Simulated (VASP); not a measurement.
# Sb2Se3 (Antimonselite) with LDA: from relaxation to properties

How well does LDA reproduce what experiment finds for Sb2Se3 (Antimonselite)? The cell is relaxed first, and properties follow on it. The steps: full relaxation (LDA), second relaxation, density, ELF and potential (LDA), bands along the symmetry lines (LDA), density of states (LDA), optical spectrum (LDA) and band structure (TB-mBJ). The start is a cell from a database of measured crystal structures.

Program: VASP 6.6.1. Level of theory: LDA; plane waves and PAW (Sb, Se), in the first sound run; inputs show where later runs differ. Results are calculated unless marked as measured.

**What experiment says.**

For Sb2Se3, orthorhombic (single crystal; values given with literature citations), “Excitonic and electronic transitions in Me–Sb2Se3 structures” (2020, pmc:7372245) quotes earlier work: lattice constant a (a, Pnma setting) 11.6901 Å [Value carries literature citations although described as XRD result; measurement …]; lattice constant c (c, Pnma setting) 11.4894 Å [Value carries literature citations although described as XRD result; measurement …].

Most raw output is cut from this account.

### Step 1. The structure

Before any relaxation, the start is as follows. The structure is orthorhombic, space group Pnma (No. 62). Conventional cell: a = 11.794 Å, b = 3.986 Å, c = 11.648 Å, α = 90.00°, β = 90.00°, γ = 90.00°. Sb has 6 Se at 2.66 to 3.25 Å nearest. Sb has 5 Se at 2.59 to 3.01 Å nearest. Se has 3 Sb at 2.68 to 3.25 Å nearest. Se has 3 Sb at 2.66 to 2.80 Å nearest. Nearest to Se lie 5 Sb at 2.59 to 3.22 Å. Farther neighbours and most contacts between anions are not listed.

### Step 2. Full relaxation (LDA)

The start need not lie at this functional's minimum. ISIF = 3 frees volume, shape and positions, and EDIFFG sets the threshold on forces and stress at which the search stops. LDA, the lowest rung, knows the local density alone.

File INCAR:

```
SYSTEM = Sb2Se3
PREC = Accurate
ENCUT = 400
EDIFF = 1E-06
NELM = 100
ISMEAR = 0
SIGMA = 0.05
LREAL = .FALSE.
ALGO = Normal
GGA = CA
NBANDS = 76
LORBIT = 11
LWAVE = .FALSE.
LCHARG = .FALSE.
KPAR = 2
NCORE = 4
IBRION = 2
NSW = 60
ISIF = 3
EDIFFG = -0.01
```

File POSCAR:

```
Sb2Se3
1.0
   11.7940000000      0.0000000000      0.0000000000
    0.0000000000      3.9860000000      0.0000000000
    0.0000000000      0.0000000000     11.6480000000
Sb Se
8 12
Direct
    0.5304000000      0.2500000000      0.1721000000
    0.9696000000      0.7500000000      0.6721000000
    0.0304000000      0.2500000000      0.3279000000
    0.4696000000      0.7500000000      0.8279000000
    0.6475000000      0.7500000000      0.4604000000
    0.8525000000      0.2500000000      0.9604000000
    0.1475000000      0.7500000000      0.0396000000
    0.3525000000      0.2500000000      0.5396000000
    0.6289000000      0.7500000000      0.0553000000
    0.8711000000      0.2500000000      0.5553000000
    0.1289000000      0.7500000000      0.4447000000
    0.3711000000      0.2500000000      0.9447000000
    0.7141000000      0.2500000000      0.3051000000
    0.7859000000      0.7500000000      0.8051000000
    0.2141000000      0.2500000000      0.1949000000
    0.2859000000      0.7500000000      0.6949000000
    0.4464000000      0.7500000000      0.3713000000
    0.0536000000      0.2500000000      0.8713000000
    0.9464000000      0.7500000000      0.1287000000
    0.5536000000      0.2500000000      0.6287000000
```

File KPOINTS:

```
Automatic mesh
0
Gamma
2 6 2
0 0 0
```

The projector-augmented-wave data sets are Sb and Se (LDA family, release 64).

Command:

```console
$ mpirun -np 8 vasp_std
```

Run time: 8.4 min. Hardware: 8 MPI ranks of Intel Xeon 6975P-C (Granite Rapids), shared host; peak memory 2.1 GiB; 64 min of CPU time.

The gap is read on the k-mesh alone, so it is an upper bound where the band edges lie off the mesh. The run keeps the 8 symmetry operations of its start, so it cannot find a distortion of lower symmetry.

Relaxation path (22 of 26):

```
step  energy less that of the first step (eV)  largest force (eV/Å)  pressure (GPa)  volume (Å³)
   1                                   0.0000                0.1866           -1.65       547.58
   2                                  -0.1121                0.4465            0.78       525.47
   3                                  -0.1169                0.4026            0.34       529.06
   5                                  -0.2184                0.2185           -0.01       520.68
   6                                  -0.2502                0.1289           -0.14       519.00
   7                                  -0.2557                0.1592           -0.21       517.95
   8                                  -0.2693                0.0965            0.20       513.96
   9                                  -0.2699                0.1030            0.31       512.96
  11                                  -0.2756                0.0744           -0.04       514.44
  12                                  -0.2785                0.0484           -0.04       514.24
  13                                  -0.2808                0.0675           -0.03       513.79
  14                                  -0.2828                0.0511            0.05       512.94
  15                                  -0.2833                0.0422            0.14       512.13
  16                                  -0.2844                0.0337           -0.06       513.15
  18                                  -0.2851                0.0343           -0.02       512.73
  19                                  -0.2854                0.0406            0.02       512.26
  20                                  -0.2860                0.0260            0.00       512.21
  21                                  -0.2864                0.0266           -0.04       512.10
  22                                  -0.2866                0.0181            0.05       511.43
  24                                  -0.2869                0.0160            0.03       511.65
  25                                  -0.2870                0.0146            0.00       511.83
  26                                  -0.2871                0.0085            0.00       511.85
```

| conventional cell, symmetrised | before | after | change |
| --- | --- | --- | --- |
| a (Å) | 11.794 | 11.552 | -2.1 % |
| b (Å) | 3.986 | 3.958 | -0.7 % |
| c (Å) | 11.648 | 11.195 | -3.9 % |
| volume (Å³/atom) | 27.38 | 25.59 | -6.5 % |

The atoms that moved most (Å, as changes of fractional coordinates times the final cell):

```
atom      dx     dy      dz  length
 Sb3  -0.134  0.000   0.007   0.134
 Sb4   0.134  0.000   0.007   0.134
 Sb1  -0.134  0.000  -0.007   0.134
 Sb2   0.134  0.000  -0.007   0.134
 Sb5   0.067  0.000   0.017   0.069
 Sb7   0.067  0.000  -0.017   0.069
 Sb6  -0.067  0.000   0.017   0.069
 Sb8  -0.067  0.000  -0.017   0.069
```

Final coordinates:

```xyz
20
Lattice="11.5515 0.0000 0.0000 0.0000 3.9580 0.0000 0.0000 0.0000 11.1951" Properties=species:S:1:pos:R:3 pbc="T T T"
Sb    5.9932    0.9895    1.9199
Sb   11.3341    2.9685    7.5175
Sb    0.2174    0.9895    3.6776
Sb    5.5584    2.9685    9.2752
Sb    7.5463    2.9685    5.1717
Sb    9.7810    0.9895   10.7693
Sb    1.7706    2.9685    0.4258
Sb    4.0052    0.9895    6.0234
Se    7.2731    2.9685    0.5973
Se   10.0542    0.9895    6.1948
Se    1.4973    2.9685    5.0003
Se    4.2784    0.9895   10.5978
Se    8.2814    0.9895    3.3787
Se    9.0459    2.9685    8.9763
Se    2.5056    0.9895    2.2188
Se    3.2701    2.9685    7.8164
Se    5.1431    2.9685    4.1092
Se    0.6327    0.9895    9.7068
Se   10.9188    2.9685    1.4884
Se    6.4084    0.9895    7.0859
```

This step gave:

```
electrons                       : 112
bands                           : 76
irreducible k-points            : 16
symmetry operations             : 8
free energy (TOTEN)             : -93.3889 eV
Fermi energy                    : 5.513 eV
pressure                        : -0.004057 GPa
metallic                        : no
valence top at k                : 0.5, 0, 0
conduction bottom at k          : 0, 0, 0
least direct gap at k           : 0, 0, 0
SCF cycles over all ionic steps : 171
gap on the k-mesh               : 0.8841 eV
least direct gap on the k-mesh  : 0.9651 eV
```

It ends with a largest force of 0.008 eV/Å and a pressure of 0.00 GPa. The volume lies -6.5 % from that of the database's start, which holds the thermal and zero-point expansion of its experiment. LDA is known to overbind.

### Step 3. Second relaxation

A relaxation keeps the plane waves of the cell it began with, so it is repeated from the new cell, on a basis made for it.

INCAR is that of step 2.

File POSCAR:

```
Sb2Se3
1.0
   11.5515125344      0.0000000000      0.0000000000
    0.0000000000      3.9579715631      0.0000000000
    0.0000000000      0.0000000000     11.1951078530
Sb Se
8 12
Direct
    0.5188205655      0.2500000000      0.1714973226
    0.9811794345      0.7500000000      0.6714973226
    0.0188205655      0.2500000000      0.3285026774
    0.4811794345      0.7500000000      0.8285026774
    0.6532748097      0.7500000000      0.4619613604
    0.8467251903      0.2500000000      0.9619613604
    0.1532748097      0.7500000000      0.0380386396
    0.3467251903      0.2500000000      0.5380386396
    0.6296203573      0.7500000000      0.0533504996
    0.8703796427      0.2500000000      0.5533504996
    0.1296203573      0.7500000000      0.4466495004
    0.3703796427      0.2500000000      0.9466495004
    0.7169088604      0.2500000000      0.3018035422
    0.7830911396      0.7500000000      0.8018035422
    0.2169088604      0.2500000000      0.1981964578
    0.2830911396      0.7500000000      0.6981964578
    0.4452285655      0.7500000000      0.3670532708
    0.0547714345      0.2500000000      0.8670532708
    0.9452285655      0.7500000000      0.1329467292
    0.5547714345      0.2500000000      0.6329467292
```

KPOINTS is that of step 2.

Command:

```console
$ mpirun -np 8 vasp_std
```

Run time: 31 s. Hardware: 8 MPI ranks; peak memory 2 GiB; 3.8 min of CPU time.

Little changed from the start: no atom moved by 0.005 Å and no cell edge by 0.1 %.

This step gave:

```yaml
free_energy_toten: -93.3831 eV
fermi_energy: 5.521 eV
pressure: -0.008093 GPa
scf_cycles_over_all_ionic_steps: 14
```

It ends with a largest force of 0.008 eV/Å and a pressure of -0.01 GPa. The volume moved by under 0.01 %: the run met its threshold at the first step.

### Step 4. Density, ELF and potential (LDA)

The relaxed cell gets a fresh self-consistent run, on a basis set for its own volume, to fix the density and to check the remaining stress.

Changes to INCAR since step 3:

```diff
@@ -13,8 +13,6 @@
 LWAVE = .FALSE.
-LCHARG = .FALSE.
-KPAR = 2
+LCHARG = .TRUE.
 NCORE = 4
-IBRION = 2
-NSW = 60
-ISIF = 3
-EDIFFG = -0.01
+ISIF = 2
+LELF = .TRUE.
+LVHAR = .TRUE.
```

POSCAR is that of step 3.

KPOINTS is that of step 3.

Command:

```console
$ mpirun -np 8 vasp_std
```

Wall time 34 s (8 MPI ranks); peak memory 1.4 GiB; 4.2 min of CPU time.

This step gave:

* SCF cycles: 14

Valence electrons inside each PAW sphere by angular momentum. Sphere charges, by row:

```csv
atom,s (e),p (e),d (e),tot (e)
Sb1,1.306,0.948,0.069,2.323
Sb2,1.306,0.948,0.069,2.323
Sb3,1.306,0.948,0.069,2.323
Sb4,1.306,0.948,0.069,2.323
Sb5,1.3,0.958,0.068,2.326
Sb6,1.3,0.958,0.068,2.326
Sb7,1.3,0.958,0.068,2.326
Sb8,1.3,0.958,0.068,2.326
Se9,1.49,2.29,0.031,3.811
Se10,1.49,2.29,0.031,3.811
Se11,1.49,2.29,0.031,3.811
Se12,1.49,2.29,0.031,3.811
Se13,1.494,2.279,0.033,3.805
Se14,1.494,2.279,0.033,3.805
Se15,1.494,2.279,0.033,3.805
Se16,1.494,2.279,0.033,3.805
Se17,1.49,2.289,0.032,3.811
Se18,1.49,2.289,0.032,3.811
Se19,1.49,2.289,0.032,3.811
Se20,1.49,2.289,0.032,3.811
```

Valence density in the ac plane at fractional y = 0.250, with atoms of Sb and Se within 0.2 Å of it. It is the smooth field of the valence electrons, not physical close to the nuclei.

Values in e/Å³, 13 rows by 16 columns, each cell a mean:
```
 0.49  0.49  0.18  0.08  0.38  0.53  0.37  0.47  0.07  0.03  0.03  0.10  0.32 -0.05  0.23  0.36
 0.44  0.45  0.40  0.07  0.19  0.57  0.58  0.27  0.06  0.02  0.01  0.05  0.19  0.26  0.27  0.51
 0.60  0.59  0.21  0.04  0.04  0.09  0.10  0.09  0.08  0.05  0.02  0.03  0.06  0.07  0.08  0.23
 0.11  0.09  0.04  0.03  0.05  0.05  0.06  0.16  0.46  0.44  0.13  0.03  0.04  0.06  0.06  0.08
 0.06  0.02  0.01  0.04  0.14  0.21  0.21  0.46  0.46  0.46  0.39  0.06  0.13  0.41  0.44  0.20
 0.07  0.02  0.02  0.09  0.29  0.05  0.27  0.44  0.61  0.61  0.25  0.08  0.37  0.55  0.39  0.45
 0.09  0.06  0.05  0.09  0.31  0.19  0.28  0.17  0.12  0.12  0.09  0.07  0.23  0.62  0.67  0.33
 0.26  0.20  0.08  0.05  0.10  0.16  0.13  0.07  0.04  0.06  0.18  0.31  0.20  0.14  0.19  0.28
-0.07  0.27  0.18  0.13  0.08  0.04  0.05  0.07  0.07  0.14  0.57  0.40  0.64  0.18  0.17  0.30
 0.27  0.34  0.55  0.64  0.54  0.12  0.08  0.23  0.28  0.31  0.64  0.51  0.65  0.16  0.11  0.29
 0.10  0.18  0.64  0.17  0.68  0.20  0.17  0.30 -0.06  0.29  0.24  0.24  0.14  0.05  0.05  0.09
 0.04  0.07  0.27  0.48  0.31  0.12  0.16  0.31  0.24  0.24  0.10  0.05  0.06  0.10  0.09  0.06
 0.07  0.08  0.08  0.09  0.17  0.49  0.57  0.28  0.12  0.08  0.06  0.08  0.26  0.29  0.28  0.13
```
Columns run along a (11.6 Å), rows up along c (11.2 Å). Atoms in or near the plane, at fractional coordinates: Sb at (0.52, 0.17), Sb at (0.02, 0.33), Sb at (0.85, 0.96), Sb at (0.35, 0.54), Se at (0.87, 0.55), Se at (0.37, 0.95), Se at (0.72, 0.30), Se at (0.22, 0.20), Se at (0.05, 0.87), Se at (0.55, 0.63).

Electrostatic potential energy in the ac plane at fractional y = 0.250, with atoms of Sb and Se within 0.2 Å of it. With pseudopotentials it is smooth inside the atoms' cores, unlike the true potential.

Ten even steps from '0' (-77 eV) to '9' (5 eV), each cell a mean:
```
999999999853435899999999961000489
654689999853435899999999972001588
334379999985457999999999987546887
334379999999999999999999999999997
755699999999999999999999999999999
999999999999999999999999999999999
999999999999999998789999999999999
999999999999999974336999999999999
999999999988889853534899999877899
999999999731258863335999998433489
999999998300016887778999997344369
999999998400027999999999998433489
999999999853468999999999999877899
888999999998899999999999999999998
224899999999999999999987789999974
000599999999999999999843358999850
001699999999999999999634437999850
335898546899999877789743348999985
889984343589998510158987789999999
999984343589997200028999999999999
999997545899998300048999999999999
999999999999999854689999999999999
999999999999999999999999998778999
999999999986568999999999984112689
```
Columns run along a (11.6 Å; values clipped at the 3rd and 97th percentile), rows up along c (11.2 Å). Atoms in or near the plane, at fractional coordinates: Sb at (0.52, 0.17), Sb at (0.02, 0.33), Sb at (0.85, 0.96), Sb at (0.35, 0.54), Se at (0.87, 0.55), Se at (0.37, 0.95), Se at (0.72, 0.30), Se at (0.22, 0.20), Se at (0.05, 0.87), Se at (0.55, 0.63).

ELF in the ac plane at fractional y = 0.250, with atoms of Sb and Se within 0.2 Å of it. It is the smooth field of the valence electrons, not physical close to the nuclei.

Ten even steps from '0' (0.01) to '9' (0.94), each cell a mean:
```
567641004898678851000002799888765
888884115998568741000002588888878
866886204899887631000000257776678
867897201467765310000000013333468
899985100012221100000000001110147
677752000000000124443100000000013
122210000000001468888510000000001
000000000111113688889840012454321
100000002355546786579851047888753
200000025788777887789730279987875
300000148998887777887510289965787
200000149999886434553100168988986
211100027999975200110000025789874
654210003677642000001234321245555
887521000112110000013678764112589
888632222100000000025887888513799
888755677630001222236875699723899
987778899973014787667888899721589
654688768985148999877788997400135
112478668984169998876445542000001
000368888852148998874210000000000
000135665311235787653100013442100
000011221136776443321000279987420
122110002589998731000001699998742
```
Columns run along a (11.6 Å), rows up along c (11.2 Å). Atoms in or near the plane, at fractional coordinates: Sb at (0.52, 0.17), Sb at (0.02, 0.33), Sb at (0.85, 0.96), Sb at (0.35, 0.54), Se at (0.87, 0.55), Se at (0.37, 0.95), Se at (0.72, 0.30), Se at (0.22, 0.20), Se at (0.05, 0.87), Se at (0.55, 0.63).

In this run the pressure is -0.01 GPa, small enough to go on.

### Step 5. Bands along the symmetry lines (LDA)

Levels along the symmetry lines show where the bands peak and cross; KPOINTS_OPT computes them in the converged potential.

File INCAR:

```
SYSTEM = Sb2Se3
PREC = Accurate
ENCUT = 400
EDIFF = 1E-06
NELM = 100
ISMEAR = 0
SIGMA = 0.05
LREAL = .FALSE.
ALGO = Normal
GGA = CA
NBANDS = 100
LORBIT = 11
LWAVE = .FALSE.
LCHARG = .FALSE.
KPAR = 2
NCORE = 4
```

POSCAR is that of step 4.

KPOINTS is that of step 4.

File KPOINTS_OPT:

```
Line mode
12
Line-mode
Reciprocal
  0.00000000   0.00000000   0.00000000 GAMMA
  0.00000000   0.50000000   0.00000000 X

  0.00000000   0.50000000   0.00000000 X
  0.00000000   0.50000000   0.50000000 S

  0.00000000   0.50000000   0.50000000 S
  0.00000000   0.00000000   0.50000000 Y

  0.00000000   0.00000000   0.50000000 Y
  0.00000000   0.00000000   0.00000000 GAMMA

  0.00000000   0.00000000   0.00000000 GAMMA
  0.50000000   0.00000000   0.00000000 Z

  0.50000000   0.00000000   0.00000000 Z
  0.50000000   0.50000000   0.00000000 U

  0.50000000   0.50000000   0.00000000 U
  0.50000000   0.50000000   0.50000000 R

  0.50000000   0.50000000   0.50000000 R
  0.50000000   0.00000000   0.50000000 T

  0.50000000   0.00000000   0.50000000 T
  0.50000000   0.00000000   0.00000000 Z

  0.00000000   0.00000000   0.50000000 Y
  0.50000000   0.00000000   0.50000000 T

  0.50000000   0.50000000   0.00000000 U
  0.00000000   0.50000000   0.00000000 X

  0.00000000   0.50000000   0.50000000 S
  0.50000000   0.50000000   0.50000000 R
```

Command:

```console
$ mpirun -np 8 vasp_std
```

The job ended after 4.5 min (8 MPI ranks; peak memory 3.2 GiB; 34 min of CPU time).

Spin-orbit coupling is off here; with elements this heavy it splits and shifts levels by tenths of an eV or more.

This step gave:

* SCF cycles: 13
* bands: 100
* Fermi energy: 5.488 eV
* pressure: -0.007474 GPa
* least gap on mesh and path: 0.7061 eV
* least direct gap on mesh and path: 0.7462 eV
* valence top at k: 0, 0, 0.1818
* conduction bottom at k: 0, 0.1364, 0
* least direct gap at k: 0, 0, 0.1818

The electronic bands at the labelled points (eV, zero at the valence-band top; v1 is the highest filled band, c1 the lowest empty one):

```
          point     v4     v3     v2     v1    c1    c2    c3    c4
              Γ  -0.57  -0.25  -0.20  -0.17  0.79  1.06  1.12  1.38
0.55 of the way  -0.62  -0.55  -0.47  -0.40  0.86  1.44  1.65  1.88
              X  -0.80  -0.80  -0.28  -0.28  1.24  1.24  1.58  1.58
0.45 of the way  -0.80  -0.80  -0.63  -0.63  1.22  1.22  1.46  1.46
              S  -0.88  -0.88  -0.70  -0.70  1.16  1.16  1.45  1.45
0.55 of the way  -0.55  -0.55  -0.23  -0.23  1.16  1.16  1.34  1.34
              Y  -0.43  -0.43  -0.30  -0.30  0.82  0.82  1.50  1.50
0.55 of the way  -0.46  -0.42  -0.41   0.00  0.74  0.88  1.34  1.54
              Γ  -0.57  -0.25  -0.20  -0.17  0.79  1.06  1.12  1.38
0.45 of the way  -0.37  -0.37  -0.16  -0.10  0.90  0.93  1.12  1.30
              Z  -0.36  -0.36  -0.09  -0.09  0.94  0.94  1.12  1.12
0.45 of the way  -0.68  -0.68  -0.54  -0.54  0.86  0.86  1.94  1.94
              U  -0.49  -0.49  -0.49  -0.49  1.64  1.64  1.64  1.64
0.45 of the way  -0.64  -0.64  -0.64  -0.64  1.49  1.49  1.49  1.49
              R  -1.02  -1.02  -1.02  -1.02  1.41  1.41  1.41  1.41
0.55 of the way  -0.35  -0.35  -0.30  -0.30  1.43  1.43  1.52  1.52
              T  -0.54  -0.54  -0.44  -0.44  0.83  0.83  1.59  1.59
0.45 of the way  -0.55  -0.55  -0.16  -0.16  0.77  0.77  1.47  1.47
              Z  -0.36  -0.36  -0.09  -0.09  0.94  0.94  1.12  1.12
      jump to Y  -0.43  -0.43  -0.30  -0.30  0.82  0.82  1.50  1.50
0.45 of the way  -0.53  -0.53  -0.29  -0.29  0.82  0.82  1.58  1.58
              T  -0.54  -0.54  -0.44  -0.44  0.83  0.83  1.59  1.59
      jump to U  -0.49  -0.49  -0.49  -0.49  1.64  1.64  1.64  1.64
0.55 of the way  -0.71  -0.71  -0.37  -0.37  1.45  1.45  1.48  1.48
              X  -0.80  -0.80  -0.28  -0.28  1.24  1.24  1.58  1.58
      jump to S  -0.88  -0.88  -0.70  -0.70  1.16  1.16  1.45  1.45
```

Of the projections kept (Sb, Se), the largest for each band there; the rest of the weight can lie on other orbitals:

```
point       v4       v3       v2       v1       c1       c2       c3       c4
    Γ  Se 0.69  Se 0.85  Se 0.73  Se 0.75  Se 0.52  Sb 0.53  Se 0.52  Sb 0.57
    X  Se 0.81  Se 0.81  Se 0.70  Se 0.70  Sb 0.62  Sb 0.62  Sb 0.61  Sb 0.61
    S  Se 0.85  Se 0.85  Se 0.85  Se 0.85  Se 0.58  Se 0.58  Se 0.52  Se 0.52
    Y  Se 0.71  Se 0.71  Se 0.80  Se 0.80  Sb 0.53  Sb 0.53  Sb 0.54  Sb 0.54
    Γ  Se 0.69  Se 0.85  Se 0.73  Se 0.75  Se 0.52  Sb 0.53  Se 0.52  Sb 0.57
    Z  Se 0.72  Se 0.72  Se 0.79  Se 0.79  Sb 0.55  Sb 0.55  Sb 0.56  Sb 0.56
```

The path lowers the gap by 0.18 eV against the mesh alone, so a band edge lies off the mesh.

[end of part 1 of 2]

[Lines on the potential files, build, host, timing and source positions are cut from VASP's logs without a mark.]

[Logs are printed without paths, hosts, clocks, repeated set-up lines and the standing remarks that a program may print on its own settings, such as how far it seeks lower states.]

[Hosts, paths, dates, database ids (printed as entryN), source tags and the programs' standing remarks are cut or masked in the printed files.]

[A measured line is paired with the nearest computed mode of its activity, which favours agreement.]

[In band tables of VASP the shares of atoms and orbitals are scaled to a sum of 1 inside the atoms' spheres.]
